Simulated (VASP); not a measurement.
# Ca3GeN (Cmmm) in VASP: single point with PBEsol

Aim: the single point of Ca3GeN with PBEsol.

All numbers are computed with VASP 6.6.1; they aren't measurements. Logs are shortened: lines on timing, memory, paths and dates and some standing lists are left out, and cuts for length are marked.

## Step 1: The cell of the first run

It takes space group Cmmm (No. 65, orthorhombic). Conventional cell: a = 6.539 Å, b = 6.917 Å, c = 4.757 Å, α = 90.00°, β = 90.00°, γ = 90.00°. Within 3.1 Å of Ca (site symmetry mmm) lie 2 N at 2.38 Å. Within 3.1 Å of Ca (site symmetry 2/m) lie 2 N at 2.38 Å. Within 4.3 Å of Ge (site symmetry mmm) lie 12 Ca at 3.27 to 3.46 Å and 8 N at 4.04 to 4.20 Å. N (site symmetry mmm) has 6 Ca at 2.38 Å within 3.1 Å.

## Step 2: Single point, PBEsol (strain +0.0562 x Voigt [0, 0, 0, 1, 0, 0])

Input file INCAR:

```
SYSTEM = Ca3GeN
PREC = Accurate
ENCUT = 520
EDIFF = 1E-7
ISMEAR = 0
SIGMA = 0.15
LREAL = .False.
LASPH = .True.
NELM = 60
ALGO = Normal
ISIF = 2
LWAVE = .False.
LCHARG = .False.
GGA = PS
NBANDS = 32
```

Input file KPOINTS:

```
regular mesh
0
Gamma
  10 10 10
  0 0 0
```

Input file POSCAR:

```
Ca3GeN
1.0
    4.7573000000      0.0000000000      0.0000000000
    0.0000000000      4.7573000000      0.1336801300
    0.0000000000      0.1336801300      4.7573000000
Ca Ge N
3 1 1
Direct
    0.0000000000      0.5000000000      0.5000000000
    0.5000000000      0.0000000000      0.5000000000
    0.5000000000      0.5000000000      0.0000000000
    0.0000000000      0.0000000000      0.0000000000
    0.5000000000      0.5000000000      0.5000000000
```

Potentials or basis: VASP PAW PBE potentials, release 64 (Ca_sv, Ge_d, N).

Command:

```
$ cat potpaw_PBE.64/Ca_sv/POTCAR potpaw_PBE.64/Ge_d/POTCAR potpaw_PBE.64/N/POTCAR > POTCAR
$ mpirun -np 1 vasp_std > vasp.out
```

OUTCAR:

```text
SYSTEM = Ca3GeN
   PREC = Accurate
   ENCUT = 520
   EDIFF = 1E-7
   ISMEAR = 0
   LREAL = .False.
   LASPH = .True.
   NELM = 60
   ISIF = 2
   GGA = PS

 ion  position               nearest neighbor table
   1  0.000  0.500  0.500-   5 2.38   5 2.38
   2  0.500  0.000  0.500-   5 2.38   5 2.38
   3  0.500  0.500  0.000-   5 2.38   5 2.38
   4  0.000  0.000  0.000-
   5  0.500  0.500  0.500-   1 2.38   1 2.38   3 2.38   3 2.38   2 2.38   2 2.38

  LATTYP: Found a base centered orthorhombic cell.
 ALAT       =     6.5387859274
 B/A-ratio  =     1.0578248791
 C/A-ratio  =     0.7275509633

  Lattice vectors:

 A1 = (   0.0000000000,  -0.1336801300,  -4.7573000000)
 A2 = (   0.0000000000,   4.7573000000,   0.1336801300)
 A3 = (   4.7573000000,   0.0000000000,   0.0000000000)

Analysis of symmetry for initial positions (statically):
=====================================================================
 Subroutine PRICEL returns:
 Original cell was already a primitive cell.

 Routine SETGRP: Setting up the symmetry group for a
 base centered orthorhombic supercell.

 Subroutine GETGRP returns: Found  8 space group operations
 (whereof  8 operations were pure point group operations)
 out of a pool of  8 trial point group operations.

The static configuration has the point symmetry D_2h.

Analysis of symmetry for dynamics (positions and initial velocities):
=====================================================================
 Subroutine PRICEL returns:
 Original cell was already a primitive cell.

 Routine SETGRP: Setting up the symmetry group for a
 base centered orthorhombic supercell.

 Subroutine GETGRP returns: Found  8 space group operations
 (whereof  8 operations were pure point group operations)
 out of a pool of  8 trial point group operations.

The dynamic configuration has the point symmetry D_2h.

 Subroutine INISYM returns: Found  8 space group operations
 (whereof  8 operations are pure point group operations),
 and found     1 'primitive' translations

----------------------------------------------------------------------------------------

                                     Primitive cell

  volume of cell :     107.5817

  direct lattice vectors                    reciprocal lattice vectors
     4.757300000  0.000000000  0.000000000     0.210203267  0.000000000  0.000000000
     0.000000000  4.757300000  0.133680130     0.000000000  0.210369376 -0.005911379
     0.000000000  0.133680130  4.757300000     0.000000000 -0.005911379  0.210369376

  length of vectors
     4.757300000  4.759177835  4.759177835     0.210203267  0.210452415  0.210452415

  position of ions in fractional coordinates (direct lattice)
     0.000000000  0.500000000  0.500000000
     0.500000000  0.000000000  0.500000000
     0.500000000  0.500000000  0.000000000
     0.000000000  0.000000000  0.000000000
     0.500000000  0.500000000  0.500000000

  ion indices of the primitive-cell ions
   primitive index   ion index
                 1           1
                 2           2
                 3           3
                 4           4
                 5           5

----------------------------------------------------------------------------------------

 KPOINTS: regular mesh

Automatic generation of k-mesh.
 Grid dimensions read from file:
 generate k-points for:   10   10   10

 Generating k-lattice:

  Cartesian coordinates                     Fractional coordinates (reciprocal lattice)
     0.021020327  0.000000000  0.000000000     0.100000000  0.000000000  0.000000000
     0.000000000  0.021036938 -0.000591138     0.000000000  0.100000000  0.000000000
     0.000000000 -0.000591138  0.021036938     0.000000000  0.000000000  0.100000000

  Length of vectors
     0.021020327  0.021045241  0.021045241

  Shift w.r.t. Gamma in fractional coordinates (k-lattice)
     0.000000000  0.000000000  0.000000000

 Subroutine IBZKPT returns following result:
 ===========================================

 Found    186 irreducible k-points:

 Following reciprocal coordinates:
            Coordinates               Weight
  0.000000  0.000000  0.000000      1.000000
  0.100000  0.000000  0.000000      2.000000
  0.200000  0.000000  0.000000      2.000000
  0.300000  0.000000  0.000000      2.000000
  0.400000  0.000000  0.000000      2.000000
  0.500000  0.000000  0.000000      1.000000
[... 16 lines left out ...]
  0.400000  0.300000  0.000000      8.000000
  0.500000  0.300000  0.000000      4.000000
 [... further k-points ...]
   k-points           NKPTS =    186   k-points in BZ     NKDIM =    186   number of bands    NBANDS=     32
   number of dos      NEDOS =    301   number of ions     NIONS =      5
   total plane-waves  NPLWV =  46656
   dimension x,y,z NGX =    36 NGY =   36 NGZ =   36
   dimension x,y,z NGXF=    72 NGYF=   72 NGZF=   72
   ions per type =               3   1   1
   NGX,Y,Z   is equivalent  to a cutoff of  12.58, 12.58, 12.58 a.u.
   NGXF,Y,Z  is equivalent  to a cutoff of  25.16, 25.15, 25.15 a.u.
 SYSTEM =  Ca3GeN
   PREC   = accura    normal or accurate (medium, high low for compatibility)
   ISTART =      0    job   : 0-new  1-cont  2-samecut
   ICHARG =      2    charge: 1-file 2-atom 10-const
   ISPIN  =      1    spin polarized calculation?
   LNONCOLLINEAR =      F non collinear calculations
   LSORBIT =      F    spin-orbit coupling
   LASPH  =      T    aspherical Exc in radial PAW
   ENCUT  =  520.0 eV  38.22 Ry    6.18 a.u.   8.85  8.85  8.85*2*pi/ulx,y,z
   NELM   =     60;   NELMIN=  2; NELMDL= -5     # of ELM steps
   EDIFF  = 0.1E-06   stopping-criterion for ELM
   LREAL  =      F    real-space projection
   EDIFFG = 0.1E-05   stopping-criterion for IOM
   NSW    =      0    number of steps for IOM
   IBRION =     -1    ionic relax: 0-MD 1-quasi-New 2-CG
   NFREE  =      0    steps in history (QN), initial steepest desc. (CG)
   ISIF   =      2    stress and relaxation
   ISYM   =      2    0-nonsym 1-usesym 2-fastsym
   POTIM  = 0.5000    time-step for ionic-motion
   TEBEG  =    0.0;   TEEND  =   0.0 temperature during run
   PSTRESS=    0.0 pullay stress
   NELECT =      49.0000    total number of electrons
   NUPDOWN=      -1.0000    fix difference up-down
   EMIN   =  10.00;   EMAX   =-10.00  energy-range for DOS
   EFERMI =   0.00;   METHOD = LEGACY
   ISMEAR =     0;   SIGMA  =   0.15  broadening in eV -4-tet -1-fermi 0-gaus
   EFERMI_NEDOS =   21; number of points for ismear=-14 and -15
   IALGO  =     38    algorithm
   IMIX   =      4    mixing-type and parameters
     AMIX     =   0.40;   BMIX     =  1.00
     AMIX_MAG =   1.60;   BMIX_MAG =  1.00
  volume/ion in A,a.u.               =      21.52       145.20
  Fermi-wavevector in a.u.,A,eV,Ry     =   1.259585  2.380270 21.586369  1.586553
  Thomas-Fermi vector in A             =   2.393137
   LORBIT       =      0    0 simple, 1 ext, 2 COOP (PROOUT), +10 PAW based schemes
   GGA     = PS    functional components
   LHFCALC =     F    Hartree Fock is set to
   AEXX    =    0.0000 exact exchange contribution
   IVDW    =     0    specifies the selected vdW correction
   LEPSILON=     F    determine dielectric tensor
   LRPA    =     F    only Hartree local field effects (RPA)
 non-spin polarized calculation
 Gauss-broadening in eV      SIGMA  =   0.15
  energy-cutoff  :      520.00
  volume of cell :      107.58
 maximum number of plane-waves:      2924
 NGX is ok and might be reduce to    36
   NGX = 17   NGY = 17   NGZ = 17

 number of electron      48.9999989 magnetization

 Free energy of the ion-electron system (eV)
  ---------------------------------------------------
  ext. energy  EPLUGINS =         0.00000000
  ---------------------------------------------------
  free energy    TOTEN  =       -23.89075727 eV

  energy without entropy =      -23.84664485  energy(sigma->0) =      -23.86870106

 E-fermi :   3.1294     XC(G=0):  -9.8127

 val. band max:        3.1275856033   @ k =   0.0000   0.5000   0.1000
 cond. band min:       3.1336913349   @ k =   0.2000   0.4000  -0.0000
 fundamental gap:      0.0061057316
 Fermi energy:         3.1293628669

 k-point     1 :       0.0000    0.0000    0.0000
  band No.  band energies     occupation
      1     -36.3841      2.00000
      2     -36.2824      2.00000
      3     -36.2680      2.00000
      4     -19.9776      2.00000
      5     -19.9768      2.00000
      6     -19.9750      2.00000
[... 24 lines left out ...]
     31       5.7776      0.00000
     32       7.9569      0.00000

 k-point     2 :       0.1000    0.0000    0.0000
  band No.  band energies     occupation
      1     -36.3820      2.00000
      2     -36.2824      2.00000
      3     -36.2700      2.00000
      4     -19.9776      2.00000
      5     -19.9769      2.00000
      6     -19.9751      2.00000
[... 24 lines left out ...]
     31       6.1585      0.00000
     32       8.0309      0.00000

 k-point     3 :       0.2000    0.0000    0.0000
  band No.  band energies     occupation
      1     -36.3762      2.00000
      2     -36.2823      2.00000
      3     -36.2757      2.00000
      4     -19.9775      2.00000
      5     -19.9772      2.00000
      6     -19.9755      2.00000
[... 24 lines left out ...]
     31       6.9127      0.00000
     32       7.9228      0.00000

 k-point     4 :       0.3000    0.0000    0.0000
  band No.  band energies     occupation
      1     -36.3679      2.00000
      2     -36.2838      2.00000
      3     -36.2822      2.00000
      4     -19.9776      2.00000
      5     -19.9775      2.00000
      6     -19.9760      2.00000
[... 654 lines left out ...]
     31       7.9314      0.00000
     32       8.1379      0.00000

 k-point    23 :       0.4000    0.3000    0.0000
  band No.  band energies     occupation
      1     -36.3437      2.00000
      2     -36.2985      2.00000
      3     -36.2906      2.00000
      4     -19.9785      2.00000
      5     -19.9777      2.00000
      6     -19.9760      2.00000
[... 24 lines left out ...]
     31       7.6120      0.00000
     32       8.1701      0.00000

 k-point    24 :       0.5000    0.3000    0.0000
  band No.  band energies     occupation
      1     -36.3406      2.00000
      2     -36.2971      2.00000
      3     -36.2951      2.00000
      4     -19.9785      2.00000
      5     -19.9778      2.00000
      6     -19.9760      2.00000
[... 24 lines left out ...]
     31       7.4355      0.00000
     32       8.1864      0.00000

 [... further k-points ...]
[... 5 lines left out ...]
  --------------------------------------------------------------------------------------
  -------------------------------------------------------------------------------------
  Total        0.0758792      0.1763445      0.1763445      0.0000000     -1.6664962      0.0000000
  in kB        1.1300428      2.6262373      2.6262373      0.0000000    -24.8185466      0.0000000
  external PRESSURE =       2.1275058 kB  Pullay stress =       0.0000000 kB

 VOLUME and BASIS-vectors are now :
 -----------------------------------------------------------------------------
  energy-cutoff  :      520.00
  volume of cell :      107.58
      direct lattice vectors                 reciprocal lattice vectors
     4.757300000  0.000000000  0.000000000     0.210203267  0.000000000  0.000000000
     0.000000000  4.757300000  0.133680130     0.000000000  0.210369376 -0.005911379
     0.000000000  0.133680130  4.757300000     0.000000000 -0.005911379  0.210369376

 POSITION                                       TOTAL-FORCE (eV/Angst)
 -----------------------------------------------------------------------------------
      0.00000      2.44549      2.44549         0.000000     -0.000000     -0.000000
      2.37865      0.06684      2.37865         0.000000     -0.000000     -0.000000
      2.37865      2.37865      0.06684         0.000000      0.000000      0.000000
      0.00000      0.00000      0.00000         0.000000     -0.000000     -0.000000
      2.37865      2.44549      2.44549         0.000000     -0.000000     -0.000000
 -----------------------------------------------------------------------------------
    total drift:                                0.000000      0.000000      0.000000

  FREE ENERGIE OF THE ION-ELECTRON SYSTEM (eV)
  ---------------------------------------------------
  free  energy   TOTEN  =       -23.8907572673 eV

  energy  without entropy=      -23.8466448458  energy(sigma->0) =      -23.86870106
```

It took 4.5 min on 1 thread of Intel Xeon 6975P-C (Granite Rapids), shared host; peak memory 0.65 GiB.

What came out:

```
Free energy            : -23.8908 eV
Pressure               : 0.2 GPa
Band gap on the k mesh : zero (an odd number of electrons rules out a gap without spin polarisation)
```

Levels at points of the mesh, in eV from the Fermi level:
| k point | band 21 | band 22 | band 23 | band 24 | band 25 | band 26 | band 27 | band 28 | band 29 | band 30 |
| --- | --- | --- | --- | --- | --- | --- | --- | --- | --- | --- |
| (0.00, 0.00, 0.00) | -0.68 | -0.62 | 1.05 | 1.12 | 1.14 | 1.15 | 1.19 | 2.01 | 2.06 | 2.23 |
| (0.50, 0.00, 0.00) | -1.75 | -0.75 | -0.73 | -0.02 | 0.05 | 2.28 | 2.67 | 3.17 | 3.79 | 4.19 |
| (0.00, 0.50, 0.00) | -1.76 | -0.74 | -0.74 | 0.01 | 0.01 | 2.27 | 2.70 | 3.22 | 3.80 | 4.07 |
| (0.50, 0.50, 0.00) | -2.57 | -1.06 | -0.77 | -0.69 | -0.14 | 3.10 | 3.41 | 3.52 | 3.82 | 3.82 |
| (0.00, 0.50, 0.50) | -2.51 | -1.01 | -0.92 | -0.60 | -0.13 | 3.13 | 3.45 | 3.53 | 3.54 | 4.10 |
| (0.50, 0.50, 0.50) | -2.42 | -2.35 | -0.77 | -0.67 | -0.58 | 2.57 | 2.79 | 3.05 | 3.95 | 4.12 |

Caveat: the cell differs from its parent crystal (strain +0.0562 x Voigt [0, 0, 0, 1, 0, 0]); the PAW data sets were made with another functional, which shifts forces and pressure a little.
